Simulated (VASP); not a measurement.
# In3Cu (Pm-3m) in VASP: further runs

Runs on In3Cu. Level: PBEsol. Tasks: single point.

Everything below comes from runs of VASP 6.6.1. Logs are shortened: lines on timing, memory, paths and dates and some standing lists are left out, and cuts for length are marked.

**1. The cell of the first run**

The structure is cubic, space group Pm-3m (No. 221). The conventional cell has a = 4.330 Å, b = 4.330 Å, c = 4.330 Å, α = 90.00°, β = 90.00°, γ = 90.00°. Within 4.0 Å of In (site symmetry 4/mmm) lie 8 In at 3.06 Å and 4 Cu at 3.06 Å. Cu (site symmetry m-3m) has 12 In at 3.06 Å within 4.0 Å.

**2. Single point, PBEsol (Al replaced by In, lengths x 1.076, strained)**

File INCAR:

```
SYSTEM = In3Cu
PREC = Accurate
ENCUT = 520
EDIFF = 1E-6
ISMEAR = 0
SIGMA = 0.1
LREAL = .False.
LASPH = .True.
NELM = 100
ALGO = Fast
ISIF = 2
LWAVE = .False.
LCHARG = .False.
GGA = PS
NBANDS = 33
```

File KPOINTS:

```
regular mesh
0
Gamma
  10 10 10
  0 0 0
```

File POSCAR:

```
In3Cu
1.0
    4.3300423480      0.0000000000      0.0000000000
    0.0000000000      4.3300423480      0.0000000000
    0.0000000000      0.0000000000      4.3300423480
In Cu
3 1
Direct
    0.0000000000      0.5000000000      0.5000000000
    0.5000000000      0.0000000000      0.5000000000
    0.5000000000      0.5000000000      0.0000000000
    0.0000000000      0.0000000000      0.0000000000
```

Potentials or basis: VASP PAW PBE potentials, release 64 (In_d, Cu).

The run is started by

```sh
$ cat potpaw_PBE.64/In_d/POTCAR potpaw_PBE.64/Cu/POTCAR > POTCAR
$ mpirun -np 1 vasp_std > vasp.out
```

OUTCAR:

```text
SYSTEM = In3Cu
   PREC = Accurate
   ENCUT = 520
   EDIFF = 1E-6
   ISMEAR = 0
   LREAL = .False.
   LASPH = .True.
   NELM = 100
   ISIF = 2
   GGA = PS

 ion  position               nearest neighbor table
   1  0.000  0.500  0.500-   2 3.06   3 3.06   4 3.06   3 3.06   4 3.06   2 3.06   4 3.06   4 3.06
                             2 3.06   3 3.06   3 3.06   2 3.06
   2  0.500  0.000  0.500-   1 3.06   3 3.06   4 3.06   3 3.06   4 3.06   1 3.06   3 3.06   3 3.06
                             1 3.06   4 3.06   4 3.06   1 3.06
   3  0.500  0.500  0.000-   1 3.06   2 3.06   4 3.06   1 3.06   2 3.06   2 3.06   4 3.06   2 3.06
                             1 3.06   4 3.06   1 3.06   4 3.06
   4  0.000  0.000  0.000-   1 3.06   2 3.06   3 3.06   1 3.06   2 3.06   1 3.06   3 3.06   1 3.06
                             2 3.06   3 3.06   2 3.06   3 3.06

  LATTYP: Found a simple cubic cell.
 ALAT       =     4.3300423480

  Lattice vectors:

 A1 = (   4.3300423480,   0.0000000000,   0.0000000000)
 A2 = (   0.0000000000,   4.3300423480,   0.0000000000)
 A3 = (   0.0000000000,   0.0000000000,   4.3300423480)

Analysis of symmetry for initial positions (statically):
=====================================================================
 Subroutine PRICEL returns:
 Original cell was already a primitive cell.

 Routine SETGRP: Setting up the symmetry group for a
 simple cubic supercell.

 Subroutine GETGRP returns: Found 48 space group operations
 (whereof 48 operations were pure point group operations)
 out of a pool of 48 trial point group operations.

The static configuration has the point symmetry O_h .

Analysis of symmetry for dynamics (positions and initial velocities):
=====================================================================
 Subroutine PRICEL returns:
 Original cell was already a primitive cell.

 Routine SETGRP: Setting up the symmetry group for a
 simple cubic supercell.

 Subroutine GETGRP returns: Found 48 space group operations
 (whereof 48 operations were pure point group operations)
 out of a pool of 48 trial point group operations.

The dynamic configuration has the point symmetry O_h .

 Subroutine INISYM returns: Found 48 space group operations
 (whereof 48 operations are pure point group operations),
 and found     1 'primitive' translations

----------------------------------------------------------------------------------------

                                     Primitive cell

  volume of cell :      81.1851

  direct lattice vectors                    reciprocal lattice vectors
     4.330042348  0.000000000  0.000000000     0.230944624  0.000000000  0.000000000
     0.000000000  4.330042348  0.000000000     0.000000000  0.230944624  0.000000000
     0.000000000  0.000000000  4.330042348     0.000000000  0.000000000  0.230944624

  length of vectors
     4.330042348  4.330042348  4.330042348     0.230944624  0.230944624  0.230944624

  position of ions in fractional coordinates (direct lattice)
     0.000000000  0.500000000  0.500000000
     0.500000000  0.000000000  0.500000000
     0.500000000  0.500000000  0.000000000
     0.000000000  0.000000000  0.000000000

  ion indices of the primitive-cell ions
   primitive index   ion index
                 1           1
                 2           2
                 3           3
                 4           4

----------------------------------------------------------------------------------------

 KPOINTS: regular mesh

Automatic generation of k-mesh.
 Grid dimensions read from file:
 generate k-points for:   10   10   10

 Generating k-lattice:

  Cartesian coordinates                     Fractional coordinates (reciprocal lattice)
     0.023094462  0.000000000  0.000000000     0.100000000  0.000000000  0.000000000
     0.000000000  0.023094462  0.000000000     0.000000000  0.100000000  0.000000000
     0.000000000  0.000000000  0.023094462     0.000000000  0.000000000  0.100000000

  Length of vectors
     0.023094462  0.023094462  0.023094462

  Shift w.r.t. Gamma in fractional coordinates (k-lattice)
     0.000000000  0.000000000  0.000000000

 Subroutine IBZKPT returns following result:
 ===========================================

 Found     56 irreducible k-points:

 Following reciprocal coordinates:
            Coordinates               Weight
  0.000000  0.000000  0.000000      1.000000
  0.100000  0.000000  0.000000      6.000000
  0.200000  0.000000  0.000000      6.000000
  0.300000  0.000000  0.000000      6.000000
  0.400000  0.000000  0.000000      6.000000
  0.500000  0.000000  0.000000      3.000000
[... 16 lines left out ...]
  0.200000  0.100000  0.100000     24.000000
  0.300000  0.100000  0.100000     24.000000
 [... further k-points ...]
   k-points           NKPTS =     56   k-points in BZ     NKDIM =     56   number of bands    NBANDS=     33
   number of dos      NEDOS =    301   number of ions     NIONS =      4
   total plane-waves  NPLWV =  32768
   dimension x,y,z NGX =    32 NGY =   32 NGZ =   32
   dimension x,y,z NGXF=    64 NGYF=   64 NGZF=   64
   ions per type =               3   1
   NGX,Y,Z   is equivalent  to a cutoff of  12.29, 12.29, 12.29 a.u.
   NGXF,Y,Z  is equivalent  to a cutoff of  24.57, 24.57, 24.57 a.u.
 SYSTEM =  In3Cu
   PREC   = accura    normal or accurate (medium, high low for compatibility)
   ISTART =      0    job   : 0-new  1-cont  2-samecut
   ICHARG =      2    charge: 1-file 2-atom 10-const
   ISPIN  =      1    spin polarized calculation?
   LNONCOLLINEAR =      F non collinear calculations
   LSORBIT =      F    spin-orbit coupling
   LASPH  =      T    aspherical Exc in radial PAW
   ENCUT  =  520.0 eV  38.22 Ry    6.18 a.u.   8.05  8.05  8.05*2*pi/ulx,y,z
   NELM   =    100;   NELMIN=  2; NELMDL= -5     # of ELM steps
   EDIFF  = 0.1E-05   stopping-criterion for ELM
   LREAL  =      F    real-space projection
   EDIFFG = 0.1E-04   stopping-criterion for IOM
   NSW    =      0    number of steps for IOM
   IBRION =     -1    ionic relax: 0-MD 1-quasi-New 2-CG
   NFREE  =      0    steps in history (QN), initial steepest desc. (CG)
   ISIF   =      2    stress and relaxation
   ISYM   =      2    0-nonsym 1-usesym 2-fastsym
   POTIM  = 0.5000    time-step for ionic-motion
   TEBEG  =    0.0;   TEEND  =   0.0 temperature during run
   PSTRESS=    0.0 pullay stress
   NELECT =      50.0000    total number of electrons
   NUPDOWN=      -1.0000    fix difference up-down
   EMIN   =  10.00;   EMAX   =-10.00  energy-range for DOS
   EFERMI =   0.00;   METHOD = LEGACY
   ISMEAR =     0;   SIGMA  =   0.10  broadening in eV -4-tet -1-fermi 0-gaus
   EFERMI_NEDOS =   21; number of points for ismear=-14 and -15
   IALGO  =     68    algorithm
   IMIX   =      4    mixing-type and parameters
     AMIX     =   0.40;   BMIX     =  1.00
     AMIX_MAG =   1.60;   BMIX_MAG =  1.00
  volume/ion in A,a.u.               =      20.30       136.97
  Fermi-wavevector in a.u.,A,eV,Ry     =   1.392855  2.632115 26.395929  1.940046
  Thomas-Fermi vector in A             =   2.516558
   LORBIT       =      0    0 simple, 1 ext, 2 COOP (PROOUT), +10 PAW based schemes
   GGA     = PS    functional components
   LHFCALC =     F    Hartree Fock is set to
   AEXX    =    0.0000 exact exchange contribution
   IVDW    =     0    specifies the selected vdW correction
   LEPSILON=     F    determine dielectric tensor
   LRPA    =     F    only Hartree local field effects (RPA)
 non-spin polarized calculation
 RMM-DIIS sequential band-by-band and
 Gauss-broadening in eV      SIGMA  =   0.10
  energy-cutoff  :      520.00
  volume of cell :       81.19
 maximum number of plane-waves:      2272
   NGX = 17   NGY = 17   NGZ = 17

 number of electron      49.9999953 magnetization

 Free energy of the ion-electron system (eV)
  ---------------------------------------------------
  ext. energy  EPLUGINS =         0.00000000
  ---------------------------------------------------
  free energy    TOTEN  =       -12.53579634 eV

  energy without entropy =      -12.52656837  energy(sigma->0) =      -12.53118235

 E-fermi :   8.6964     XC(G=0): -11.3039

 val. band max:        8.6838421408   @ k =   0.2000   0.2000   0.0000
 cond. band min:       8.6993144125   @ k =   0.3000   0.1000   0.0000
 fundamental gap:      0.0154722718
 Fermi energy:         8.6963973144

 k-point     1 :       0.0000    0.0000    0.0000
  band No.  band energies     occupation
      1      -6.4748      2.00000
      2      -6.4364      2.00000
      3      -6.4364      2.00000
      4      -6.4364      2.00000
      5      -6.1582      2.00000
      6      -6.1582      2.00000
[... 25 lines left out ...]
     32      14.5695      0.00000
     33      14.5695      0.00000

 k-point     2 :       0.1000    0.0000    0.0000
  band No.  band energies     occupation
      1      -6.4575      2.00000
      2      -6.4323      2.00000
      3      -6.4172      2.00000
      4      -6.4172      2.00000
      5      -6.1544      2.00000
      6      -6.1436      2.00000
[... 25 lines left out ...]
     32      14.5149      0.00000
     33      14.5149      0.00000

 k-point     3 :       0.2000    0.0000    0.0000
  band No.  band energies     occupation
      1      -6.4214      2.00000
      2      -6.4088      2.00000
      3      -6.3610      2.00000
      4      -6.3610      2.00000
      5      -6.1440      2.00000
      6      -6.1020      2.00000
[... 25 lines left out ...]
     32      14.8002      0.00000
     33      14.8002      0.00000

 k-point     4 :       0.3000    0.0000    0.0000
  band No.  band energies     occupation
      1      -6.4071      2.00000
      2      -6.3388      2.00000
      3      -6.2716      2.00000
      4      -6.2716      2.00000
      5      -6.1291      2.00000
      6      -6.0412      2.00000
[... 25 lines left out ...]
     32      15.3403      0.00000
     33      15.3403      0.00000

 k-point     5 :       0.4000    0.0000    0.0000
  band No.  band energies     occupation
      1      -6.3951      2.00000
      2      -6.2694      2.00000
      3      -6.1576      2.00000
      4      -6.1576      2.00000
      5      -6.1102      2.00000
      6      -5.9768      2.00000
[... 604 lines left out ...]
 k-point    22 :       0.1000    0.1000    0.1000
  band No.  band energies     occupation
      1      -6.4352      2.00000
      2      -6.3981      2.00000
      3      -6.3897      2.00000
      4      -6.3897      2.00000
      5      -6.1298      2.00000
      6      -6.1298      2.00000
[... 25 lines left out ...]
     32      14.7975      0.00000
     33      14.7975      0.00000

 k-point    23 :       0.2000    0.1000    0.1000
  band No.  band energies     occupation
      1      -6.4084      2.00000
      2      -6.3727      2.00000
      3      -6.3410      2.00000
      4      -6.3331      2.00000
      5      -6.1191      2.00000
      6      -6.0863      2.00000
[... 25 lines left out ...]
     32      14.4925      0.00000
     33      15.0389      0.00000

 k-point    24 :       0.3000    0.1000    0.1000
  band No.  band energies     occupation
      1      -6.3824      2.00000
      2      -6.3221      2.00000
      3      -6.2629      2.00000
      4      -6.2472      2.00000
      5      -6.1051      2.00000
      6      -6.0239      2.00000
[... 25 lines left out ...]
     32      14.0649      0.00000
     33      15.5533      0.00000

 [... further k-points ...]

------------------------ aborting loop because EDIFF is reached ----------------------------------------

  FORCE on cell =-STRESS in cart. coord.  units (eV):
  Direction    XX          YY          ZZ          XY          YZ          ZX
  --------------------------------------------------------------------------------------
  -------------------------------------------------------------------------------------
  Total        1.3329891      1.3329891      1.3329891     -0.0000000      0.0000000      0.0000000
  in kB       26.3063600     26.3063600     26.3063600     -0.0000000      0.0000000      0.0000000
  external PRESSURE =      26.3063600 kB  Pullay stress =       0.0000000 kB

 VOLUME and BASIS-vectors are now :
 -----------------------------------------------------------------------------
  energy-cutoff  :      520.00
  volume of cell :       81.19
      direct lattice vectors                 reciprocal lattice vectors
     4.330042348  0.000000000  0.000000000     0.230944624  0.000000000  0.000000000
     0.000000000  4.330042348  0.000000000     0.000000000  0.230944624  0.000000000
     0.000000000  0.000000000  4.330042348     0.000000000  0.000000000  0.230944624

 POSITION                                       TOTAL-FORCE (eV/Angst)
 -----------------------------------------------------------------------------------
      0.00000      2.16502      2.16502         0.000000      0.000000      0.000000
      2.16502      0.00000      2.16502         0.000000      0.000000      0.000000
      2.16502      2.16502      0.00000         0.000000      0.000000      0.000000
      0.00000      0.00000      0.00000         0.000000      0.000000      0.000000
 -----------------------------------------------------------------------------------
    total drift:                                0.000000     -0.000000     -0.000000

  FREE ENERGIE OF THE ION-ELECTRON SYSTEM (eV)
  ---------------------------------------------------
  free  energy   TOTEN  =       -12.5357963387 eV

  energy  without entropy=      -12.5265683676  energy(sigma->0) =      -12.53118235
```

Run time: 3.1 min. Hardware: 1 thread of Intel Xeon 8259CL, shared host; peak memory 0.27 GiB.

Results:

- Free energy: -12.5358 eV
- Pressure: 2.6 GPa
- Band gap on the k mesh: zero (bands 25 and 26 overlap by 4.39 eV)

Levels at points of the mesh, in eV from the Fermi level:
| k point | band 21 | band 22 | band 23 | band 24 | band 25 | band 26 | band 27 | band 28 | band 29 | band 30 |
| --- | --- | --- | --- | --- | --- | --- | --- | --- | --- | --- |
| (0.00, 0.00, 0.00) | -2.70 | -2.18 | -2.18 | -2.18 | -0.44 | -0.44 | 0.67 | 5.37 | 5.37 | 5.37 |
| (0.50, 0.00, 0.00) | -2.71 | -2.68 | -0.30 | 0.42 | 0.42 | 1.05 | 1.05 | 1.29 | 2.31 | 2.62 |
| (0.50, 0.50, 0.00) | -2.93 | -2.67 | -2.56 | -2.43 | 2.43 | 2.57 | 3.08 | 3.08 | 3.28 | 3.28 |
| (0.50, 0.50, 0.50) | -3.37 | -3.37 | -2.63 | -2.63 | -1.96 | -1.96 | -1.96 | -1.27 | 10.53 | 10.58 |

Caveat: the cell differs from its parent crystal (Al replaced by In, lengths x 1.076, strained); the PAW data sets were made with another functional, which shifts forces and pressure a little; spin-orbit coupling is left out, which moves the levels of the heavy elements.

**3. Single point, PBEsol (Al replaced by In, lengths x 1.076, strained)**

File INCAR:

```
  PREC = Accurate
  ENCUT = 520
  EDIFF = 1E-6
  ISMEAR = 0
  SIGMA = 0.1
  LREAL = False
  LASPH = True
  NELM = 80
  ALGO = Fast
  ISIF = 2
  LWAVE = False
  LCHARG = False
  GGA = PS
  NBANDS = 33
```

File KPOINTS:

```
regular mesh
0
Gamma
  10 10 10
```

File POSCAR:

```
In3Cu
1.0
    4.3387011656      0.0000000000      0.0000000000
    0.0000000000      4.3387011656      0.0000000000
    0.0000000000      0.0000000000      4.3387011656
In Cu
3 1
Direct
    0.0000000000      0.5000000000      0.5000000000
    0.5000000000      0.0000000000      0.5000000000
    0.5000000000      0.5000000000      0.0000000000
    0.0000000000      0.0000000000      0.0000000000
```

Potentials or basis: VASP PAW PBE potentials, release 64 (In_d, Cu).

The run is started by

```sh
$ cat potpaw_PBE.64/In_d/POTCAR potpaw_PBE.64/Cu/POTCAR > POTCAR
$ mpirun -np 1 vasp_std > vasp.out
```

Run time: 3.7 min. Hardware: 1 thread of Intel Xeon 8259CL, shared host; peak memory 0.27 GiB.

The run converged. Its results:

```yaml
Free_energy: -12.5432 eV
Pressure: 2.0 GPa
Band_gap_on_the_k_mesh: zero (bands 25 and 26 overlap by 4.38 eV)
```

Levels at points of the mesh, in eV from the Fermi level:
```tsv
k point	band 21	band 22	band 23	band 24	band 25	band 26	band 27	band 28	band 29	band 30
(0.00, 0.00, 0.00)	-2.68	-2.16	-2.16	-2.16	-0.45	-0.45	0.66	5.35	5.35	5.35
(0.50, 0.00, 0.00)	-2.69	-2.66	-0.31	0.43	0.43	1.06	1.06	1.28	2.31	2.62
(0.50, 0.50, 0.00)	-2.91	-2.65	-2.54	-2.41	2.43	2.56	3.08	3.08	3.27	3.27
(0.50, 0.50, 0.50)	-3.34	-3.34	-2.61	-2.61	-1.95	-1.95	-1.95	-1.26	10.49	10.49
```

Caveat: the cell differs from its parent crystal (Al replaced by In, lengths x 1.076, strained); the PAW data sets were made with another functional, which shifts forces and pressure a little; spin-orbit coupling is left out, which moves the levels of the heavy elements.
